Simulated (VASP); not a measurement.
# K2ThCu2S4 (C2/m) in VASP: single point with PBEsol

Aim: the single point of K2ThCu2S4 with PBEsol.

All numbers are computed with VASP 6.6.1; they aren't measurements. Logs are shortened: lines on timing, memory, paths and dates and some standing lists are left out, and cuts for length are marked.

## Step 1: The cell of the first run

Symmetry: C2/m, No. 12, monoclinic system. The conventional cell has a = 14.356 Å, b = 3.962 Å, c = 7.534 Å, α = 90.00°, β = 109.96°, γ = 90.00°. Within 4.4 Å of K (site symmetry m) lie 8 S at 3.15 to 4.34 Å and 3 Cu at 3.48 to 3.61 Å and 5 K at 3.73 to 4.19 Å and 2 Th at 4.05 to 4.36 Å. Th (site symmetry 2/m) has 6 S at 2.76 to 2.78 Å and 4 Cu at 3.29 Å within 3.6 Å. Cu (site symmetry m) has 4 S at 2.32 to 2.38 Å and 2 Cu at 2.78 Å within 3.1 Å. Within 3.4 Å of S (site symmetry m) lie 1 Cu at 2.32 Å and 2 Th at 2.78 Å and 4 K at 3.22 to 3.38 Å. S (site symmetry m) has 3 Cu at 2.37 to 2.38 Å and 1 Th at 2.76 Å and 2 K at 3.15 Å within 3.2 Å.

## Step 2: Single point, PBEsol

File INCAR:

```
SYSTEM = K2ThCu2S4
ALGO = Normal
EDIFF = 1E-6
ENCUT = 520
GGA = PS
ISIF = 2
ISMEAR = 0
LASPH = .True.
LCHARG = .False.
LREAL = .False.
LUSENCCL = .False.
LWAVE = .False.
NBANDS = 48
NELM = 100
PREC = Accurate
SIGMA = 0.05
```

File KPOINTS:

```
k-points
0
Gamma
  6 6 4
  0 0 0
```

File POSCAR:

```
K2ThCu2S4
1.0
    7.1780161088     -1.9809722383     -0.0091286038
    7.1780161088      1.9809722383     -0.0091286038
   -2.5633345670      0.0000000000      7.0844785185
K Th Cu S
2 1 2 4
Direct
    0.1378097316      0.1378097316      0.5668149766
    0.8621902684      0.8621902684      0.4331850234
    0.0000000000      0.0000000000      0.0000000000
    0.3197086805      0.3197086805      0.0120266641
    0.6802913195      0.6802913195      0.9879733359
    0.4767645080      0.4767645080      0.2396435531
    0.5232354920      0.5232354920      0.7603564469
    0.2033081243      0.2033081243      0.1727517392
    0.7966918757      0.7966918757      0.8272482608
```

Potentials or basis: VASP PAW PBE potentials, release 64 (K_sv, Th, Cu, S).

Launch:

```sh
$ cat potpaw_PBE.64/K_sv/POTCAR potpaw_PBE.64/Th/POTCAR potpaw_PBE.64/Cu/POTCAR potpaw_PBE.64/S/POTCAR > POTCAR
$ mpirun -np 1 vasp_std > vasp.out
```

OUTCAR:

```text
SYSTEM = K2ThCu2S4
   EDIFF = 1E-6
   ENCUT = 520
   GGA = PS
   ISIF = 2
   ISMEAR = 0
   LASPH = .True.
   LREAL = .False.
   NELM = 100
   PREC = Accurate

 ion  position               nearest neighbor table
   1  0.138  0.138  0.567-   9 3.15   9 3.15   7 3.22   7 3.22   2 3.73
   2  0.862  0.862  0.433-   8 3.15   8 3.15   6 3.22   6 3.22   1 3.73
   3  0.000  0.000  0.000-   8 2.76   9 2.76   7 2.78   7 2.78   6 2.78   6 2.78   4 3.29   5 3.29
                             4 3.29   5 3.29
   4  0.320  0.320  0.012-   6 2.32   8 2.37   9 2.38   9 2.38   5 2.78   5 2.78   3 3.29   3 3.29

   5  0.680  0.680  0.988-   7 2.32   9 2.37   8 2.38   8 2.38   4 2.78   4 2.78   3 3.29   3 3.29

   6  0.477  0.477  0.240-   4 2.32   3 2.78   3 2.78   2 3.22   2 3.22
   7  0.523  0.523  0.760-   5 2.32   3 2.78   3 2.78   1 3.22   1 3.22
   8  0.203  0.203  0.173-   4 2.37   5 2.38   5 2.38   3 2.76   2 3.15   2 3.15
   9  0.797  0.797  0.827-   5 2.37   4 2.38   4 2.38   3 2.76   1 3.15   1 3.15

  LATTYP: Found a base centered monoclinic cell.
 ALAT       =    14.3560438268
 B/A-ratio  =     0.2759774576
 C/A-ratio  =     0.5247934515
 COS(beta)  =    -0.3414330431

  Lattice vectors:

 A1 = (   7.1780161088,  -1.9809722383,  -0.0091286038)
 A2 = (   7.1780161088,   1.9809722383,  -0.0091286038)
 A3 = (  -2.5633345670,   0.0000000000,   7.0844785185)

Analysis of symmetry for initial positions (statically):
=====================================================================
 Subroutine PRICEL returns:
 Original cell was already a primitive cell.

 Routine SETGRP: Setting up the symmetry group for a
 base centered monoclinic supercell.

 Subroutine GETGRP returns: Found  4 space group operations
 (whereof  4 operations were pure point group operations)
 out of a pool of  4 trial point group operations.

The static configuration has the point symmetry C_2h.

Analysis of symmetry for dynamics (positions and initial velocities):
=====================================================================
 Subroutine PRICEL returns:
 Original cell was already a primitive cell.

 Routine SETGRP: Setting up the symmetry group for a
 base centered monoclinic supercell.

 Subroutine GETGRP returns: Found  4 space group operations
 (whereof  4 operations were pure point group operations)
 out of a pool of  4 trial point group operations.

The dynamic configuration has the point symmetry C_2h.

 Subroutine INISYM returns: Found  4 space group operations
 (whereof  4 operations are pure point group operations),
 and found     1 'primitive' translations

----------------------------------------------------------------------------------------

                                     Primitive cell

  volume of cell :     201.3821

  direct lattice vectors                    reciprocal lattice vectors
     7.178016109 -1.980972238 -0.009128604     0.069689197 -0.252401316  0.025215226
     7.178016109  1.980972238 -0.009128604     0.069689197  0.252401316  0.025215226
    -2.563334567  0.000000000  7.084478519     0.000179594  0.000000000  0.141218631

  length of vectors
     7.446358143  7.446358143  7.533957790     0.263056679  0.263056679  0.141218745

  position of ions in fractional coordinates (direct lattice)
     0.137809732  0.137809732  0.566814977
     0.862190268  0.862190268  0.433185023
     0.000000000  0.000000000  0.000000000
     0.319708680  0.319708680  0.012026664
     0.680291320  0.680291320  0.987973336
     0.476764508  0.476764508  0.239643553
     0.523235492  0.523235492  0.760356447
     0.203308124  0.203308124  0.172751739
     0.796691876  0.796691876  0.827248261

  ion indices of the primitive-cell ions
   primitive index   ion index
                 1           1
                 2           2
                 3           3
                 4           4
                 5           5
                 6           6
                 7           7
                 8           8
                 9           9

----------------------------------------------------------------------------------------

 KPOINTS: k-points

Automatic generation of k-mesh.
 Grid dimensions read from file:
 generate k-points for:    6    6    4

 Generating k-lattice:

  Cartesian coordinates                     Fractional coordinates (reciprocal lattice)
     0.011614866 -0.042066886  0.004202538     0.166666667  0.000000000  0.000000000
     0.011614866  0.042066886  0.004202538     0.000000000  0.166666667  0.000000000
     0.000044899  0.000000000  0.035304658     0.000000000  0.000000000  0.250000000

  Length of vectors
     0.043842780  0.043842780  0.035304686

  Shift w.r.t. Gamma in fractional coordinates (k-lattice)
     0.000000000  0.000000000  0.000000000

 Subroutine IBZKPT returns following result:
 ===========================================

 Found     47 irreducible k-points:

 Following reciprocal coordinates:
            Coordinates               Weight
  0.000000  0.000000  0.000000      1.000000
  0.166667  0.000000  0.000000      4.000000
  0.333333  0.000000  0.000000      4.000000
  0.500000  0.000000  0.000000      2.000000
  0.166667  0.166667  0.000000      2.000000
  0.333333  0.166667  0.000000      4.000000
[... 16 lines left out ...]
 -0.333333  0.166667  0.250000      4.000000
 -0.166667  0.166667  0.250000      4.000000
 [... further k-points ...]
   k-points           NKPTS =     47   k-points in BZ     NKDIM =     47   number of bands    NBANDS=     48
   number of dos      NEDOS =    301   number of ions     NIONS =      9
   total plane-waves  NPLWV = 175616
   dimension x,y,z NGX =    56 NGY =   56 NGZ =   56
   dimension x,y,z NGXF=   112 NGYF=  112 NGZF=  112
   ions per type =               2   1   2   4
   NGX,Y,Z   is equivalent  to a cutoff of  12.50, 12.50, 12.36 a.u.
   NGXF,Y,Z  is equivalent  to a cutoff of  25.00, 25.00, 24.71 a.u.
 SYSTEM =  K2ThCu2S4
   PREC   = accura    normal or accurate (medium, high low for compatibility)
   ISTART =      0    job   : 0-new  1-cont  2-samecut
   ICHARG =      2    charge: 1-file 2-atom 10-const
   ISPIN  =      1    spin polarized calculation?
   LNONCOLLINEAR =      F non collinear calculations
   LSORBIT =      F    spin-orbit coupling
   LASPH  =      T    aspherical Exc in radial PAW
   ENCUT  =  520.0 eV  38.22 Ry    6.18 a.u.  13.85 13.85 14.01*2*pi/ulx,y,z
   NELM   =    100;   NELMIN=  2; NELMDL= -5     # of ELM steps
   EDIFF  = 0.1E-05   stopping-criterion for ELM
   LREAL  =      F    real-space projection
   EDIFFG = 0.1E-04   stopping-criterion for IOM
   NSW    =      0    number of steps for IOM
   IBRION =     -1    ionic relax: 0-MD 1-quasi-New 2-CG
   NFREE  =      0    steps in history (QN), initial steepest desc. (CG)
   ISIF   =      2    stress and relaxation
   ISYM   =      2    0-nonsym 1-usesym 2-fastsym
   POTIM  = 0.5000    time-step for ionic-motion
   TEBEG  =    0.0;   TEEND  =   0.0 temperature during run
   PSTRESS=    0.0 pullay stress
   NELECT =      76.0000    total number of electrons
   NUPDOWN=      -1.0000    fix difference up-down
   EMIN   =  10.00;   EMAX   =-10.00  energy-range for DOS
   EFERMI =   0.00;   METHOD = LEGACY
   ISMEAR =     0;   SIGMA  =   0.05  broadening in eV -4-tet -1-fermi 0-gaus
   EFERMI_NEDOS =   21; number of points for ismear=-14 and -15
   IALGO  =     38    algorithm
   IMIX   =      4    mixing-type and parameters
     AMIX     =   0.40;   BMIX     =  1.00
     AMIX_MAG =   1.60;   BMIX_MAG =  1.00
  volume/ion in A,a.u.               =      22.38       151.00
  Fermi-wavevector in a.u.,A,eV,Ry     =   1.183057  2.235654 19.043046  1.399624
  Thomas-Fermi vector in A             =   2.319299
   LORBIT       =      0    0 simple, 1 ext, 2 COOP (PROOUT), +10 PAW based schemes
   GGA     = PS    functional components
   LHFCALC =     F    Hartree Fock is set to
   AEXX    =    0.0000 exact exchange contribution
   IVDW    =     0    specifies the selected vdW correction
   LEPSILON=     F    determine dielectric tensor
   LRPA    =     F    only Hartree local field effects (RPA)
 non-spin polarized calculation
 Gauss-broadening in eV      SIGMA  =   0.05
  energy-cutoff  :      520.00
  volume of cell :      201.38
 maximum number of plane-waves:      5452
   NGX = 27   NGY = 27   NGZ = 27

 number of electron      76.0000013 magnetization

 Free energy of the ion-electron system (eV)
  ---------------------------------------------------
  ext. energy  EPLUGINS =         0.00000000
  ---------------------------------------------------
  free energy    TOTEN  =       -47.77360564 eV

  energy without entropy =      -47.77360564  energy(sigma->0) =      -47.77360564

 E-fermi :   4.3117     XC(G=0):  -9.6449

 val. band max:        4.1043327391   @ k =   0.0000   0.0000   0.0000
 cond. band min:       5.0540404155   @ k =   0.0000   0.0000   0.0000
 fundamental gap:      0.9497076763
 Fermi energy:         4.3116551990

 k-point     1 :       0.0000    0.0000    0.0000
  band No.  band energies     occupation
      1     -34.9216      2.00000
      2     -25.9519      2.00000
      3     -25.9314      2.00000
      4     -13.5362      2.00000
      5     -13.3034      2.00000
      6     -12.8224      2.00000
[... 40 lines left out ...]
     47       7.5336      0.00000
     48       7.7627      0.00000

 k-point     2 :       0.1667    0.0000    0.0000
  band No.  band energies     occupation
      1     -34.9152      2.00000
      2     -25.9477      2.00000
      3     -25.9288      2.00000
      4     -13.4550      2.00000
      5     -13.2782      2.00000
      6     -13.1080      2.00000
[... 1114 lines left out ...]
 k-point    24 :      -0.1667    0.1667    0.2500
  band No.  band energies     occupation
      1     -34.9022      2.00000
      2     -25.9397      2.00000
      3     -25.9231      2.00000
      4     -13.5852      2.00000
      5     -13.3000      2.00000
      6     -13.2009      2.00000
[... 40 lines left out ...]
     47       7.4844      0.00000
     48       7.7093      0.00000

 [... further k-points ...]

------------------------ aborting loop because EDIFF is reached ----------------------------------------

  FORCE on cell =-STRESS in cart. coord.  units (eV):
  Direction    XX          YY          ZZ          XY          YZ          ZX
  --------------------------------------------------------------------------------------
  -------------------------------------------------------------------------------------
  Total        0.0634284      0.0746734      0.0470228      0.0000000      0.0000000      0.0441270
  in kB        0.5046309      0.5940946      0.3741087      0.0000000      0.0000000      0.3510703
  external PRESSURE =       0.4909447 kB  Pullay stress =       0.0000000 kB

 VOLUME and BASIS-vectors are now :
 -----------------------------------------------------------------------------
  energy-cutoff  :      520.00
  volume of cell :      201.38
      direct lattice vectors                 reciprocal lattice vectors
     7.178016109 -1.980972238 -0.009128604     0.069689197 -0.252401316  0.025215226
     7.178016109  1.980972238 -0.009128604     0.069689197  0.252401316  0.025215226
    -2.563334567  0.000000000  7.084478519     0.000179594  0.000000000  0.141218631

 POSITION                                       TOTAL-FORCE (eV/Angst)
 -----------------------------------------------------------------------------------
      0.52546      0.00000      4.01307         0.006192      0.000000     -0.007741
     11.26723      0.00000      3.05315        -0.006192      0.000000      0.007741
      0.00000      0.00000      0.00000        -0.000000      0.000000      0.000000
      4.55892      0.00000      0.07937        -0.006284      0.000000     -0.005614
      7.23378      0.00000      6.98686         0.006284      0.000000      0.005614
      6.23016      0.00000      1.68905         0.019978      0.000000      0.018969
      5.56254      0.00000      5.37718        -0.019978      0.000000     -0.018969
      2.47588      0.00000      1.22014        -0.014729      0.000000      0.025593
      9.31682      0.00000      5.84608         0.014729      0.000000     -0.025593
 -----------------------------------------------------------------------------------
    total drift:                               -0.000000      0.000000     -0.000000

  FREE ENERGIE OF THE ION-ELECTRON SYSTEM (eV)
  ---------------------------------------------------
  free  energy   TOTEN  =       -47.7736056381 eV

  energy  without entropy=      -47.7736056381  energy(sigma->0) =      -47.77360564
```

Wall time 6.1 min (1 × NVIDIA H100 80GB with 1 thread of AMD EPYC 7R13 (Zen 3), shared host); peak memory 1.7 GiB.

Results:

```
Free energy            : -47.7736 eV
Pressure               : 0.0 GPa
Largest force          : 0.030 eV/Å
Band gap on the k mesh : 0.95 eV
```

Forces in eV/Å, atoms in the order of the input:
```
K    0.006  0.000 -0.008
K   -0.006  0.000  0.008
Th   0.000  0.000  0.000
Cu  -0.006  0.000 -0.006
Cu   0.006  0.000  0.006
S    0.020  0.000  0.019
S   -0.020  0.000 -0.019
S   -0.015  0.000  0.026
S    0.015  0.000 -0.026
```

Levels at points of the mesh, in eV from the valence-band top:
```tsv
k point	band 35	band 36	band 37	band 38	band 39	band 40	band 41	band 42
(0.00, 0.00, 0.00)	-0.90	-0.68	-0.40	0.00	0.95	1.88	2.17	2.63
(0.50, 0.00, 0.00)	-1.55	-1.13	-0.93	-0.75	2.02	2.28	2.36	2.54
(0.50, 0.50, 0.00)	-0.99	-0.83	-0.50	-0.13	1.03	2.10	2.64	2.76
(0.00, 0.00, 0.50)	-0.96	-0.94	-0.42	-0.02	1.47	2.22	2.60	2.65
(0.50, 0.00, 0.50)	-1.56	-0.94	-0.91	-0.75	2.06	2.37	2.54	2.60
(0.50, 0.50, 0.50)	-0.83	-0.77	-0.48	-0.14	1.43	2.06	2.49	2.53
```

Caveat: the PAW data sets were made with another functional, which shifts forces and pressure a little; spin-orbit coupling is left out, which moves the levels of the heavy elements.
